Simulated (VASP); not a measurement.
# CeRh3 (Pm-3m) in VASP: single point with PBE

Aim: the single point of CeRh3 with PBE.

Everything below comes from runs of VASP 6.6.1. Logs are shortened: lines on timing, memory, paths and dates and some standing lists are left out, and cuts for length are marked.

### 1 Starting point

Symmetry: Pm-3m, No. 221, cubic system. Conventional cell: a = 4.068 Å, b = 4.068 Å, c = 4.068 Å, α = 90.00°, β = 90.00°, γ = 90.00°. Around Rh (site symmetry 4/mmm) lie 8 Rh at 2.88 Å and 4 Ce at 2.88 Å. Around Ce (site symmetry m-3m) lie 12 Rh at 2.88 Å.

### 2 Single point, PBE, collinear spin, zero start

File INCAR:

```
PREC = Accurate
ENCUT = 520
EDIFF = 1E-6
ISMEAR = -1
SIGMA = 0.0238
LREAL = False
LASPH = True
NELM = 150
ALGO = Normal
ISIF = 2
LWAVE = False
LCHARG = False
ISPIN = 2
MAGMOM = 0 0 0 0
LORBIT = 11
LMAXMIX = 6
GGA = PE
NBANDS = 40
```

File KPOINTS:

```
regular mesh
0
Gamma
  6 6 6
```

File POSCAR:

```
CeRh3
1.0
    4.0679073400      0.0000000000      0.0000000000
    0.0000000000      4.0679073400      0.0000000000
    0.0000000000      0.0000000000      4.0679073400
Rh Ce
3 1
Direct
    0.0000000000      0.5000000000      0.5000000000
    0.5000000000      0.0000000000      0.5000000000
    0.5000000000      0.5000000000      0.0000000000
    0.0000000000      0.0000000000      0.0000000000
```

Potentials or basis: VASP PAW PBE potentials, release 64 (Rh_pv, Ce).

Command:

```sh
$ cat potpaw_PBE.64/Rh_pv/POTCAR potpaw_PBE.64/Ce/POTCAR > POTCAR
$ mpirun -np 1 vasp_std > vasp.out
```

OUTCAR:

```text
PREC = Accurate
   ENCUT = 520
   EDIFF = 1E-6
   ISMEAR = -1
   LREAL = False
   LASPH = True
   NELM = 150
   ISIF = 2
   ISPIN = 2
   LORBIT = 11
   GGA = PE

 ion  position               nearest neighbor table
   1  0.000  0.500  0.500-   2 2.88   3 2.88   4 2.88   3 2.88   4 2.88   2 2.88   4 2.88   4 2.88
                             2 2.88   3 2.88   3 2.88   2 2.88
   2  0.500  0.000  0.500-   1 2.88   3 2.88   4 2.88   3 2.88   4 2.88   1 2.88   3 2.88   3 2.88
                             1 2.88   4 2.88   4 2.88   1 2.88
   3  0.500  0.500  0.000-   1 2.88   2 2.88   4 2.88   1 2.88   2 2.88   2 2.88   4 2.88   2 2.88
                             1 2.88   4 2.88   1 2.88   4 2.88
   4  0.000  0.000  0.000-   1 2.88   2 2.88   3 2.88   1 2.88   2 2.88   1 2.88   3 2.88   1 2.88
                             2 2.88   3 2.88   2 2.88   3 2.88

  LATTYP: Found a simple cubic cell.
 ALAT       =     4.0679073400

  Lattice vectors:

 A1 = (   4.0679073400,   0.0000000000,   0.0000000000)
 A2 = (   0.0000000000,   4.0679073400,   0.0000000000)
 A3 = (   0.0000000000,   0.0000000000,   4.0679073400)

Analysis of symmetry for initial positions (statically):
=====================================================================
 Subroutine PRICEL returns:
 Original cell was already a primitive cell.

 Routine SETGRP: Setting up the symmetry group for a
 simple cubic supercell.

 Subroutine GETGRP returns: Found 48 space group operations
 (whereof 48 operations were pure point group operations)
 out of a pool of 48 trial point group operations.

The static configuration has the point symmetry O_h .

Analysis of symmetry for dynamics (positions and initial velocities):
=====================================================================
 Subroutine PRICEL returns:
 Original cell was already a primitive cell.

 Routine SETGRP: Setting up the symmetry group for a
 simple cubic supercell.

 Subroutine GETGRP returns: Found 48 space group operations
 (whereof 48 operations were pure point group operations)
 out of a pool of 48 trial point group operations.

The dynamic configuration has the point symmetry O_h .

Analysis of structural, dynamic, and magnetic symmetry:
=====================================================================
 Subroutine PRICEL returns:
 Original cell was already a primitive cell.

 Routine SETGRP: Setting up the symmetry group for a
 simple cubic supercell.

 Subroutine GETGRP returns: Found 48 space group operations
 (whereof 48 operations were pure point group operations)
 out of a pool of 48 trial point group operations.

The overall configuration has the point symmetry O_h .

 Subroutine INISYM returns: Found 48 space group operations
 (whereof 48 operations are pure point group operations),
 and found     1 'primitive' translations

----------------------------------------------------------------------------------------

                                     Primitive cell

  volume of cell :      67.3152

  direct lattice vectors                    reciprocal lattice vectors
     4.067907340  0.000000000  0.000000000     0.245826642  0.000000000  0.000000000
     0.000000000  4.067907340  0.000000000     0.000000000  0.245826642  0.000000000
     0.000000000  0.000000000  4.067907340     0.000000000  0.000000000  0.245826642

  length of vectors
     4.067907340  4.067907340  4.067907340     0.245826642  0.245826642  0.245826642

  position of ions in fractional coordinates (direct lattice)
     0.000000000  0.500000000  0.500000000
     0.500000000  0.000000000  0.500000000
     0.500000000  0.500000000  0.000000000
     0.000000000  0.000000000  0.000000000

  ion indices of the primitive-cell ions
   primitive index   ion index
                 1           1
                 2           2
                 3           3
                 4           4

[... 22 lines left out ...]
 ===========================================

 Found     20 irreducible k-points:

 Following reciprocal coordinates:
            Coordinates               Weight
  0.000000  0.000000  0.000000      1.000000
  0.166667  0.000000  0.000000      6.000000
  0.333333  0.000000  0.000000      6.000000
  0.500000  0.000000  0.000000      3.000000
  0.166667  0.166667  0.000000     12.000000
  0.333333  0.166667  0.000000     24.000000
[... 12 lines left out ...]
  0.500000  0.500000  0.333333      6.000000
  0.500000  0.500000  0.500000      1.000000
   k-points           NKPTS =     20   k-points in BZ     NKDIM =     20   number of bands    NBANDS=     40
   number of dos      NEDOS =    301   number of ions     NIONS =      4
   total plane-waves  NPLWV =  27000
   dimension x,y,z NGX =    30 NGY =   30 NGZ =   30
   dimension x,y,z NGXF=    60 NGYF=   60 NGZF=   60
   ions per type =               3   1
   NGX,Y,Z   is equivalent  to a cutoff of  12.26, 12.26, 12.26 a.u.
   NGXF,Y,Z  is equivalent  to a cutoff of  24.52, 24.52, 24.52 a.u.
 SYSTEM =  unknown system
   PREC   = accura    normal or accurate (medium, high low for compatibility)
   ISTART =      0    job   : 0-new  1-cont  2-samecut
   ICHARG =      2    charge: 1-file 2-atom 10-const
   ISPIN  =      2    spin polarized calculation?
   LNONCOLLINEAR =      F non collinear calculations
   LSORBIT =      F    spin-orbit coupling
   LASPH  =      T    aspherical Exc in radial PAW
   ENCUT  =  520.0 eV  38.22 Ry    6.18 a.u.   7.56  7.56  7.56*2*pi/ulx,y,z
   NELM   =    150;   NELMIN=  2; NELMDL= -5     # of ELM steps
   EDIFF  = 0.1E-05   stopping-criterion for ELM
   LREAL  =      F    real-space projection
   EDIFFG = 0.1E-04   stopping-criterion for IOM
   NSW    =      0    number of steps for IOM
   IBRION =     -1    ionic relax: 0-MD 1-quasi-New 2-CG
   NFREE  =      0    steps in history (QN), initial steepest desc. (CG)
   ISIF   =      2    stress and relaxation
   ISYM   =      2    0-nonsym 1-usesym 2-fastsym
   POTIM  = 0.5000    time-step for ionic-motion
   TEBEG  =    0.0;   TEEND  =   0.0 temperature during run
   PSTRESS=    0.0 pullay stress
   NELECT =      57.0000    total number of electrons
   NUPDOWN=      -1.0000    fix difference up-down
   EMIN   =  10.00;   EMAX   =-10.00  energy-range for DOS
   EFERMI =   0.00;   METHOD = LEGACY
   ISMEAR =    -1;   SIGMA  =   0.02  broadening in eV -4-tet -1-fermi 0-gaus
   EFERMI_NEDOS =   21; number of points for ismear=-14 and -15
   IALGO  =     38    algorithm
   IMIX   =      4    mixing-type and parameters
     AMIX     =   0.40;   BMIX     =  1.00
     AMIX_MAG =   1.60;   BMIX_MAG =  1.00
  volume/ion in A,a.u.               =      16.83       113.57
  Fermi-wavevector in a.u.,A,eV,Ry     =   1.548800  2.926808 32.637412  2.398782
  Thomas-Fermi vector in A             =   2.653699
   LORBIT       =     11    0 simple, 1 ext, 2 COOP (PROOUT), +10 PAW based schemes
   GGA     = PE    functional components
   LHFCALC =     F    Hartree Fock is set to
   AEXX    =    0.0000 exact exchange contribution
   IVDW    =     0    specifies the selected vdW correction
   LEPSILON=     F    determine dielectric tensor
   LRPA    =     F    only Hartree local field effects (RPA)
 spin polarized calculation
  energy-cutoff  :      520.00
  volume of cell :       67.32
 maximum number of plane-waves:      1856
   NGX = 15   NGY = 15   NGZ = 15

 number of electron      57.0000047 magnetization       0.0003680

 number of electron      57.0000047 magnetization      -0.0000234

 Free energy of the ion-electron system (eV)
  ---------------------------------------------------
  ext. energy  EPLUGINS =         0.00000000
  ---------------------------------------------------
  free energy    TOTEN  =       -30.13375257 eV

  energy without entropy =      -30.12331571  energy(sigma->0) =      -30.12853414

 E-fermi :  10.4800     XC(G=0): -12.9969

 val. band max:       10.4750762164   @ k =   0.1667   0.0000   0.0000
 cond. band min:      10.5075093488   @ k =   0.5000   0.3333   0.1667
 fundamental gap:      0.0324331324
 Fermi energy:        10.4800405840

 spin component 1

 k-point     1 :       0.0000    0.0000    0.0000
  band No.  band energies     occupation
      1     -35.6716      1.00000
      2     -35.6716      1.00000
      3     -35.6716      1.00000
      4     -35.5376      1.00000
      5     -35.5376      1.00000
      6     -35.5376      1.00000
[... 849 lines left out ...]
     39      13.8503      0.00000
     40      14.2261      0.00000
 Fermi energy:        10.4800405840

 spin component 2

 k-point     1 :       0.0000    0.0000    0.0000
  band No.  band energies     occupation
      1     -35.6715      1.00000
      2     -35.6715      1.00000
      3     -35.6715      1.00000
      4     -35.5376      1.00000
      5     -35.5376      1.00000
      6     -35.5376      1.00000
[... 849 lines left out ...]
     39      13.8502      0.00000
     40      14.2261      0.00000

------------------------ aborting loop because EDIFF is reached ----------------------------------------

  FORCE on cell =-STRESS in cart. coord.  units (eV):
  Direction    XX          YY          ZZ          XY          YZ          ZX
  --------------------------------------------------------------------------------------
  -------------------------------------------------------------------------------------
  Total       -0.3704330     -0.3704330     -0.3704330     -0.0000000     -0.0000000      0.0000000
  in kB       -8.8167213     -8.8167213     -8.8167213     -0.0000000     -0.0000000      0.0000000
  external PRESSURE =      -8.8167213 kB  Pullay stress =       0.0000000 kB

 VOLUME and BASIS-vectors are now :
 -----------------------------------------------------------------------------
  energy-cutoff  :      520.00
  volume of cell :       67.32
      direct lattice vectors                 reciprocal lattice vectors
     4.067907340  0.000000000  0.000000000     0.245826642  0.000000000  0.000000000
     0.000000000  4.067907340  0.000000000     0.000000000  0.245826642  0.000000000
     0.000000000  0.000000000  4.067907340     0.000000000  0.000000000  0.245826642

 POSITION                                       TOTAL-FORCE (eV/Angst)
 -----------------------------------------------------------------------------------
      0.00000      2.03395      2.03395         0.000000      0.000000      0.000000
      2.03395      0.00000      2.03395         0.000000      0.000000      0.000000
      2.03395      2.03395      0.00000         0.000000      0.000000      0.000000
      0.00000      0.00000      0.00000         0.000000      0.000000      0.000000
 -----------------------------------------------------------------------------------
    total drift:                                0.000000      0.000000     -0.000000

  FREE ENERGIE OF THE ION-ELECTRON SYSTEM (eV)
  ---------------------------------------------------
  free  energy   TOTEN  =       -30.1337525694 eV

  energy  without entropy=      -30.1233157140  energy(sigma->0) =      -30.12853414

 total charge

# of ion       s       p       d       f       tot
--------------------------------------------------
    1        0.393   6.187   7.216   0.000  13.796
    2        0.393   6.187   7.216   0.000  13.796
    3        0.393   6.187   7.216   0.000  13.796
    4        2.080   5.664   1.169   1.031   9.944
--------------------------------------------------
tot          3.261  24.226  22.816   1.031  51.334

 magnetization (x)

# of ion       s       p       d       f       tot
--------------------------------------------------
    1        0.000  -0.000   0.000   0.000   0.000
    2        0.000  -0.000   0.000   0.000   0.000
    3        0.000  -0.000   0.000   0.000   0.000
    4        0.000   0.000  -0.000   0.000   0.000
--------------------------------------------------
tot          0.000   0.000   0.000   0.000   0.000
```

Wall time 83 s (1 thread of AMD EPYC 9R45 (Zen 5), shared host); peak memory 0.22 GiB.

Results:

```yaml
Free_energy: -30.1338 eV
Pressure: -0.9 GPa
Band_gap_on_the_k_mesh: none (metal or under the smearing width)
Net_moment: 0.00 μB per cell
Valence_electrons_inside_the_program's_atomic_spheres: Rh 13.80; Ce 9.94
```

Caveat: the magnetic or orbital state may not be the lowest; spin-orbit coupling is left out, which moves the levels of the heavy elements; without U or exact exchange the f levels are misplaced, which can shift volumes.
